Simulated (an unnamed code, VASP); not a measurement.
# CoCu2SnSe2S2 (Cu2CoSnS2Se2, stannite) in two plane-wave programs, part 2 of 2

Wanted: the spread between two codes on one cell, functional and k mesh. The cell is invented: As first built, before any earlier steps moved the atoms or strained the cell (in the runner's words): 1x2x1 conventional cells of the CoCu2SnS4 type (32 atoms: 8 S, 4 Co, 8 Cu, 8 Se, 4 Sn); S/Se share their sites, the best of 600 random draws by like-pair counts in two shells; start lattice by linear mixing of the end members' cells; atoms moved at random by 0.02 A. Start moments point up or down at random, in equal numbers. It may not be a known or stable phase. Of the first pair: The structure shown is the start of the unnamed-code relaxation below; VASP solves that cell, so the two are compared at the walk's first step.

VASP 6.6.1 and the unnamed code.

So far: The structure; the unnamed code: relaxation, PBE, DFT+U.

## 3. VASP: single point, PBE, DFT+U, start cell, pair 1

Level of this step: PBE, DFT+U (Co d 3 eV), spin-polarised from an antiferromagnetic start; plane waves and PAW (S, Co, Cu, Se, Sn_d); invented cell (VASP).

The same cell, functional, mesh and smearing now go to VASP, with its own data sets.

Lines of VASP's logs that name or quote its potential files are left out.

INCAR reads:

```
SYSTEM = CoCu2SnSe2S2
PREC = Accurate
ENCUT = 520
EDIFF = 1E-06
NELM = 200
ISMEAR = -1
SIGMA = 0.03
LREAL = Auto
ALGO = Normal
GGA = PE
NBANDS = 160
ISPIN = 2
MAGMOM = -0.03 0.03 -0.03 -0.03 -0.03 -0.03 -0.03 -0.03 -2.33 2.3 2.32 -2.34 0.02 -0.03 -0.03 0.02 -0.03 0.02 0.02 -0.03 0.03 0.03 0.03 0.03 0.03 0.03 -0.03 0.03 0 0 0 0
LDAU = .TRUE.
LDAUTYPE = 2
LDAUL = -1 2 -1 -1 -1
LDAUU = 0 3 0 0 0
LDAUJ = 0 0 0 0 0
LDAUPRINT = 1
LASPH = .TRUE.
LMAXMIX = 4
LORBIT = 11
LWAVE = .FALSE.
LCHARG = .FALSE.
ISIF = 2
ISYM = 0
GGA_COMPAT = .FALSE.
KPAR = 4
```

POSCAR reads:

```
CoCu2SnSe2S2
1.0
    5.5634400000      0.0068400000     -0.0040700000
    0.0136700000     11.1169100000     -0.0061000000
   -0.0081300000     -0.0060900000     11.0094500000
S Co Cu Se Sn
8 4 8 8 4
Direct
    0.2310415503      0.1130072731      0.1267665218
    0.2691594376      0.3688166736      0.3682786389
    0.7673308276      0.1082633719      0.8707231917
    0.7312620344      0.6372614533      0.3743932287
    0.2682014915      0.8635343161      0.3723763802
    0.7330592298      0.8624538420      0.6298629377
    0.2344657598      0.8859994010      0.8668878892
    0.2684169006      0.6410569813      0.6254084359
    0.0119815447      0.0018956686      0.9944057449
    0.4882818923      0.2550768949      0.4937161508
    0.9983524826      0.4994078434      0.0001280429
    0.5025274456      0.7524131297      0.5002189035
    0.0327426632      0.2465611771      0.2499795436
    0.4684874269      0.9980315795      0.2515107236
    0.5168034789      0.9896058527      0.7543737413
    0.9826827803      0.2376633381      0.7559096290
    0.9947586385      0.7512884833      0.2644665744
    0.5058713211      0.5029777324      0.2657378035
    0.4826421793      0.5100077387      0.7407886317
    0.0169437243      0.7587095921      0.7425527242
    0.7311170819      0.1341034369      0.3639867275
    0.7724847517      0.3834654667      0.1370897867
    0.7268244842      0.3652432865      0.6318922525
    0.2280789457      0.3823099886      0.8646626646
    0.2740857489      0.1306639933      0.6329392094
    0.2296221222      0.6161930386      0.1368091357
    0.7713639623      0.8888565897      0.1337997335
    0.7726070345      0.6188921877      0.8626243593
    0.5044515067      0.2426259941      0.0002936692
    0.9966853768      0.9927427209      0.5006255753
    0.4951077338      0.7543635523      0.9980713574
    0.0057272208      0.5040696873      0.4986078446
```

KPOINTS reads:

```
Points of the shifted mesh
12
Reciprocal
 0.0000000000  0.2500000000  0.2500000000 1
 0.0000000000  0.2500000000  0.7500000000 1
 0.0000000000  0.7500000000  0.2500000000 1
 0.0000000000  0.7500000000  0.7500000000 1
 0.3333333333  0.2500000000  0.2500000000 1
 0.3333333333  0.2500000000  0.7500000000 1
 0.3333333333  0.7500000000  0.2500000000 1
 0.3333333333  0.7500000000  0.7500000000 1
 0.6666666667  0.2500000000  0.2500000000 1
 0.6666666667  0.2500000000  0.7500000000 1
 0.6666666667  0.7500000000  0.2500000000 1
 0.6666666667  0.7500000000  0.7500000000 1
```

PAW data sets: S, Co, Cu, Se and Sn_d (PBE family, release 64).

The run is started by

```console
$ mpirun -np 4 vasp_std
```

Numbers of over 12 decimals in the logs are rounded to 6 here.

Log:

```text
[banner, memory and clock lines left out]
running    4 mpi-ranks, on    1 nodes
[...]
LDA part: xc-table for (Slater+PW92), standard interpolation
 POSCAR, INCAR and KPOINTS ok, starting setup
[...]
entering main loop
       N       E                     dE             d eps       ncg     rms          rms(c)
DAV:   1     0.338545833815E+04    0.33855E+04   -0.11126E+05  7688   0.208E+03
DAV:   2     0.651772039047E+03   -0.27337E+04   -0.26626E+04  7680   0.595E+02
DAV:   3    -0.302842919946E+02   -0.68206E+03   -0.64252E+03  8408   0.277E+02
DAV:   4    -0.139751833217E+03   -0.10947E+03   -0.10402E+03 11256   0.109E+02
[...]
DAV:  26    -0.136957653813E+03   -0.23115E-05   -0.27055E-06  6288   0.162E-02    0.334E-03
DAV:  27    -0.136957655465E+03   -0.16517E-05   -0.47650E-06  7440   0.136E-02    0.219E-03
DAV:  28    -0.136957656150E+03   -0.68443E-06   -0.21246E-06  6072   0.969E-03
   1 F= -.13695766E+03 E0= -.13695758E+03  d E =-.147697E-03  mag=    -0.0003
```

Parts of OUTCAR (step 3):

```text
  Total        4.2814081      4.2184290      6.6795125     -0.1006707     -0.0069713      0.2341041
  in kB       10.0740734      9.9258846     15.7167682     -0.2368763     -0.0164034      0.5508426
  external PRESSURE =      11.9055754 kB  Pullay stress =       0.0000000 kB

 POSITION                                       TOTAL-FORCE (eV/Angst)
 -----------------------------------------------------------------------------------
      1.28590      1.25710      1.39400         0.343565      0.342220      0.205437
      1.49950      4.09970      4.05120        -0.369774      0.400431     -0.215642
      4.26340      1.20350      9.58240        -0.372280      0.342497     -0.200089
      4.07400      7.08710      4.11500         0.352359     -0.350929     -0.191036
      1.50090      9.59940      4.09330        -0.344314      0.338681     -0.183188
      4.08500      9.58900      6.92620         0.339779      0.334568      0.180851
      1.30950      9.84590      9.53760         0.337874     -0.349337     -0.202737
      1.49700      7.12460      6.88040        -0.361236     -0.360471      0.179288
      0.05860      0.01510     10.94780        -0.021985     -0.026492      0.033290
      2.71600      2.83600      5.43200         0.022142     -0.091395      0.035279
      5.56110      5.55870     -0.00570        -0.009885      0.059031      0.005964
      2.80200      8.36490      5.50050         0.013295     -0.006832     -0.003733
      0.18350      2.73970      2.75050         0.002601      0.003962      0.003300
      2.61800     11.09670      2.76100        -0.004130     -0.010031     -0.007448
[...]
-----------------------------------------------------------------------------------
    total drift:                               -0.007656      0.025786     -0.032937

  FREE ENERGIE OF THE ION-ELECTRON SYSTEM (eV)
  ---------------------------------------------------
  free  energy   TOTEN  =      -136.9576561496 eV

  energy  without entropy=     -136.9575084528  energy(sigma->0) =     -136.95758230

 magnetization (x)
# of ion       s       p       d       tot
------------------------------------------
    1       -0.004  -0.031   0.000  -0.035
    2        0.004   0.030   0.000   0.034
    3       -0.004  -0.029   0.000  -0.033
    4       -0.004  -0.030   0.000  -0.034
    5       -0.004  -0.026   0.000  -0.030
    6       -0.004  -0.028   0.000  -0.031
    7       -0.003  -0.025   0.000  -0.028
    8       -0.004  -0.031   0.000  -0.035
    9       -0.016  -0.046  -2.279  -2.341
   10        0.017   0.046   2.256   2.319
   11        0.017   0.047   2.250   2.314
   12       -0.016  -0.046  -2.289  -2.350
   13        0.001   0.002   0.022   0.025
[...]
--------------------------------------------------
tot          0.006   0.017  -0.071  -0.048

[... 2 further parts left out ...]
```

The magnetic state follows from one typed start and may not be the lowest.

## 4. Side by side

Known differences besides the potentials themselves: VASP starts from the moments at which the unnamed code ended; U acts on the PAW sphere in VASP and on atomic orbitals in the unnamed code, so only states and trends compare; the data sets hold 452 valence electrons in the unnamed code (on its default PAW (the set named soft_2) files) and 276 in VASP; the cutoff is 420 eV in the unnamed code and 520 eV in VASP (PREC = Accurate, projectors in real space). Total energies have different zeros and are not compared.

Forces on 7 of the 32 atoms, those with the largest forces and the largest differences (eV/Å; atoms numbered as in POSCAR):

```csv
atom,"unnamed code x, y, z","VASP x, y, z"
S1,"0.358, 0.355, 0.261","0.344, 0.342, 0.205"
S2,"-0.382, 0.412, -0.275","-0.370, 0.400, -0.216"
S3,"-0.383, 0.357, -0.257","-0.372, 0.342, -0.200"
S4,"0.362, -0.360, -0.246","0.352, -0.351, -0.191"
S8,"-0.374, -0.372, 0.234","-0.361, -0.360, 0.179"
Se22,"-0.345, -0.374, 0.240","-0.335, -0.357, 0.208"
Se24,"0.349, -0.370, -0.245","0.339, -0.361, -0.206"
```

The forces differ by 20 meV/Å r.m.s., which is 9.7 % of the r.m.s. force of 0.211 eV/Å (both taken over all components). Moments aren't recorded for both runs of this pair, so they may hold unlike magnetic states.

## 5. The unnamed code: relaxation, PBE, DFT+U

This run makes the geometry at which the two programs are then compared. The cell compared in this pair holds 695.28 Å³, against 680.91 Å³ for the pair before.

The structure compared here is the end of the unnamed-code relaxation.

This is the run of step 2 again, met here at its other cell.

## 6. VASP: single point, PBE, DFT+U, relaxed cell, pair 2

The same cell, functional, mesh and smearing now go to VASP, with its own data sets.

INCAR: that of step 3 with these lines changed.

```diff
@@ -2,3 +2,3 @@
 PREC = Accurate
-ENCUT = 520
+ENCUT = 600
 EDIFF = 1E-06
```

POSCAR reads:

```
CoCu2SnSe2S2
1.0
    5.5892360000      0.0064910000     -0.0004260000
    0.0129650000     11.1723780000     -0.0064210000
   -0.0008650000     -0.0063780000     11.1342540000
S Co Cu Se Sn
8 4 8 8 4
Direct
    0.2383200000      0.1174200000      0.1287300000
    0.2624600000      0.3730700000      0.3675200000
    0.7586100000      0.1122900000      0.8690500000
    0.7396000000      0.6327900000      0.3719700000
    0.2601700000      0.8677400000      0.3710900000
    0.7408600000      0.8662400000      0.6309700000
    0.2418800000      0.8818500000      0.8656900000
    0.2595900000      0.6365100000      0.6267400000
    0.0101900000      0.0021700000      0.9949300000
    0.4900200000      0.2539000000      0.4944200000
    0.9980000000      0.5001000000      0.9998900000
    0.5025500000      0.7515300000      0.4999600000
    0.0340800000      0.2480500000      0.2507300000
    0.4673600000      0.9983200000      0.2509600000
    0.5172900000      0.9888600000      0.7546700000
    0.9823200000      0.2379000000      0.7559900000
    0.9958900000      0.7514800000      0.2645900000
    0.5057500000      0.5024700000      0.2649000000
    0.4817200000      0.5098000000      0.7408300000
    0.0174800000      0.7592600000      0.7423800000
    0.7386800000      0.1303100000      0.3620400000
    0.7655000000      0.3793000000      0.1384200000
    0.7347500000      0.3691900000      0.6335000000
    0.2358700000      0.3781600000      0.8632900000
    0.2670900000      0.1266900000      0.6351700000
    0.2368700000      0.6198700000      0.1380600000
    0.7635700000      0.8850500000      0.1353900000
    0.7650700000      0.6225600000      0.8603200000
    0.5044200000      0.2432900000      0.0004700000
    0.9964500000      0.9940200000      0.5007400000
    0.4960200000      0.7537300000      0.9980600000
    0.0047500000      0.5036500000      0.4984400000
```

KPOINTS is that of step 3.

The run is started by

```console
$ mpirun -np 4 vasp_std
```

Log:

```text
[... set-up lines as in an earlier step ...]
 entering main loop
       N       E                     dE             d eps       ncg     rms          rms(c)
DAV:   1     0.356866315222E+04    0.35687E+04   -0.12070E+05  7696   0.228E+03
DAV:   2     0.718212410553E+03   -0.28505E+04   -0.27778E+04  7680   0.643E+02
DAV:   3    -0.109713796606E+02   -0.72918E+03   -0.68836E+03  8048   0.294E+02
DAV:   4    -0.137150073536E+03   -0.12618E+03   -0.11954E+03 11512   0.115E+02
[...]
DAV:  27    -0.137287445773E+03   -0.21718E-05   -0.26643E-06  5592   0.151E-02    0.297E-03
DAV:  28    -0.137287446872E+03   -0.10994E-05   -0.42702E-06  7448   0.105E-02    0.263E-03
DAV:  29    -0.137287447286E+03   -0.41365E-06   -0.93031E-07  5104   0.795E-03
   1 F= -.13728745E+03 E0= -.13728744E+03  d E =-.206135E-04  mag=    -0.0000
```

Parts of OUTCAR (step 6):

```text
  Total        0.3321737      0.3201751      0.2492507      0.0611428      0.0133082      0.0016634
  in kB        0.7654509      0.7378017      0.5743657      0.1408955      0.0306669      0.0038332
  external PRESSURE =       0.6925394 kB  Pullay stress =       0.0000000 kB

 POSITION                                       TOTAL-FORCE (eV/Angst)
 -----------------------------------------------------------------------------------
      1.33344      1.31259      1.43246        -0.002261     -0.000650     -0.048979
      1.47147      4.16744      4.08955        -0.001096      0.006347      0.046411
      4.24075      1.25393      9.67518        -0.001349     -0.002160      0.049189
      4.14168      7.07220      4.13723         0.001936     -0.000472      0.045418
      1.46508      9.69404      4.12613        -0.000239     -0.002886      0.044900
      4.15153      9.67875      7.01950         0.002174     -0.002484     -0.045525
      1.36261      9.84841      9.63305         0.001075      0.001435      0.046210
      1.45862      7.10902      6.97408         0.000838     -0.000309     -0.050709
      0.05612      0.01796     11.07779         0.008691      0.010766     -0.008799
      2.74170      2.83669      5.50316        -0.008062      0.007033     -0.010050
      5.58368      5.58741     11.12939         0.001109     -0.000849      0.001987
      2.81818      8.39645      5.56164        -0.001142     -0.001988      0.001604
      0.19348      2.76993      2.79008        -0.000229     -0.001470      0.001036
      2.62491     11.15504      2.78764         0.002128      0.000519     -0.001333
[...]
-----------------------------------------------------------------------------------
    total drift:                               -0.014761      0.000431      0.006274

  FREE ENERGIE OF THE ION-ELECTRON SYSTEM (eV)
  ---------------------------------------------------
  free  energy   TOTEN  =      -137.2874472857 eV

  energy  without entropy=     -137.2874266722  energy(sigma->0) =     -137.28743698

 magnetization (x)
# of ion       s       p       d       tot
------------------------------------------
    1       -0.004  -0.028   0.000  -0.032
    2        0.003   0.027   0.000   0.031
    3       -0.004  -0.028   0.000  -0.032
    4       -0.003  -0.028   0.000  -0.032
    5       -0.003  -0.025   0.000  -0.028
    6       -0.003  -0.026   0.000  -0.029
    7       -0.003  -0.024   0.000  -0.027
    8       -0.004  -0.029   0.000  -0.033
    9       -0.018  -0.039  -2.372  -2.429
   10        0.019   0.040   2.351   2.409
   11        0.019   0.041   2.345   2.404
   12       -0.017  -0.039  -2.382  -2.438
   13        0.000   0.001   0.021   0.023
[...]
--------------------------------------------------
tot          0.005   0.018  -0.071  -0.048

[... 1 part as in an earlier step ...]

[... 1 further part left out ...]
```

The run ends at a pressure of 0.07 GPa, with forces up to 0.051 eV/Å.

## 7. Differences

What differs besides the data sets and the points named for the pairs above, as far as they apply: the data sets hold 452 valence electrons in the unnamed code (on its default PAW (the set named soft_2) files) and 276 in VASP; the cutoff is 420 eV in the unnamed code and 600 eV in VASP (PREC = Accurate, projectors in real space); site moments are counted in spheres of each program's own size. Total energies have different zeros and are not compared.

Both answers:

```csv
quantity,unnamed code,VASP,difference
pressure (GPa),0.00,0.07,-0.07
moment on Co12 (μB),-2.34,-2.44,+0.10
moment on Co9 (μB),-2.33,-2.43,+0.10
moment on Co10 (μB),2.30,2.41,-0.11
moment on Co11 (μB),2.32,2.40,-0.08
```

The largest component of a force difference here is 49 meV/Å.

## 8. Summary of results

| Quantity | Value |
| --- | --- |
| r.m.s. force difference (single point, PBE, DFT+U, start cell, pair 1) | 9.7 % of the r.m.s. force |
| difference in moment on Co10 (single point, PBE, DFT+U, relaxed cell, pair 2) | -0.11 μB |
| r.m.s. force difference (single point, PBE, DFT+U, relaxed cell, pair 2) | 16 meV/Å |

What this shows: The r.m.s. force difference is 9.7 % of the r.m.s. force (single point, PBE, DFT+U, start cell, pair 1). The data sets hold unlike numbers of valence electrons (452 in the unnamed code and 276 in VASP), so part of the differences may come from the potentials. What causes the difference of the single point, PBE, DFT+U, start cell, pair 1 pair stays open here. By the marks of this series, far apart in the single point, PBE, DFT+U, relaxed cell, pair 2 pair: the r.m.s. force difference, 16 meV/Å. What causes the difference of the single point, PBE, DFT+U, relaxed cell, pair 2 pair stays open here. How closely two codes agree says nothing of how well the functional describes the real material.

[Lines on the potential files, build, host, timing and source positions are cut from VASP's logs without a mark.]

[Logs are printed without paths, hosts, clocks, repeated set-up lines and the standing remarks that a program may print on its own settings, such as how far it seeks lower states.]

[Hosts, paths, dates, database ids (printed as entryN), source tags and the programs' standing remarks are cut or masked in the printed files.]

[VASP runs that did not converge can be left out without a line of their own.]
